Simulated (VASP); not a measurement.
A run of VASP 6.6.1 is set up as follows.

Contents of INCAR:

```
SYSTEM = BaC2
PREC = Accurate ; ENCUT = 520
EDIFF = 1E-7 ; ISMEAR = 0
SIGMA = 0.05 ; LREAL = .FALSE.
LASPH = .TRUE. ; NELM = 100
ALGO = Fast ; ISIF = 2
LWAVE = .FALSE. ; LCHARG = .FALSE.
GGA = CA ; NBANDS = 16
```

KPOINTS

```
Automatic mesh
0
G
  9 9 9
  0 0 0
```

The input POSCAR:

```
BaC2
1.0
    2.6188173636      1.5119749099      2.4859528344
   -2.6188173636      1.5119749099      2.4859528344
    0.0000000000     -3.0239498197      2.4859528344
Ba C
1 2
Direct
    0.0000000000      0.0000000000      0.0000000000
    0.5882891687      0.5882891687      0.5882891687
    0.4184151687      0.4184151687      0.4184151687
```

Potentials or basis: VASP PAW LDA potentials, release 64 (Ba_sv, C).

The run is started by

```sh
$ cat potpaw_LDA.64/Ba_sv/POTCAR potpaw_LDA.64/C/POTCAR > POTCAR
$ mpirun -np 1 vasp_std > vasp.out
```

Task: What does it give for the pressure?

Result: -4.5 GPa.

Task: Estimate the band gap on the k mesh.

Result: 1.24 eV, indirect (least direct gap 2.12 eV).

Task: What does it give for the largest force?

Result: 0.411 eV/Å.

Stress tensor (GPa, compression positive):
```
-4.12  0.00  0.00
 0.00 -4.12  0.00
 0.00  0.00 -5.33
```

Caveat: spin-orbit coupling is left out, which moves the levels of the heavy elements; an odd mesh through Γ misses points on the zone boundary, where band edges often lie.

The LDA single point behind this (3 atoms in its input) took 2.5 min (wall time) on one MPI rank of AMD EPYC 7R43 (Zen 3). The host was shared, so the time is rough.
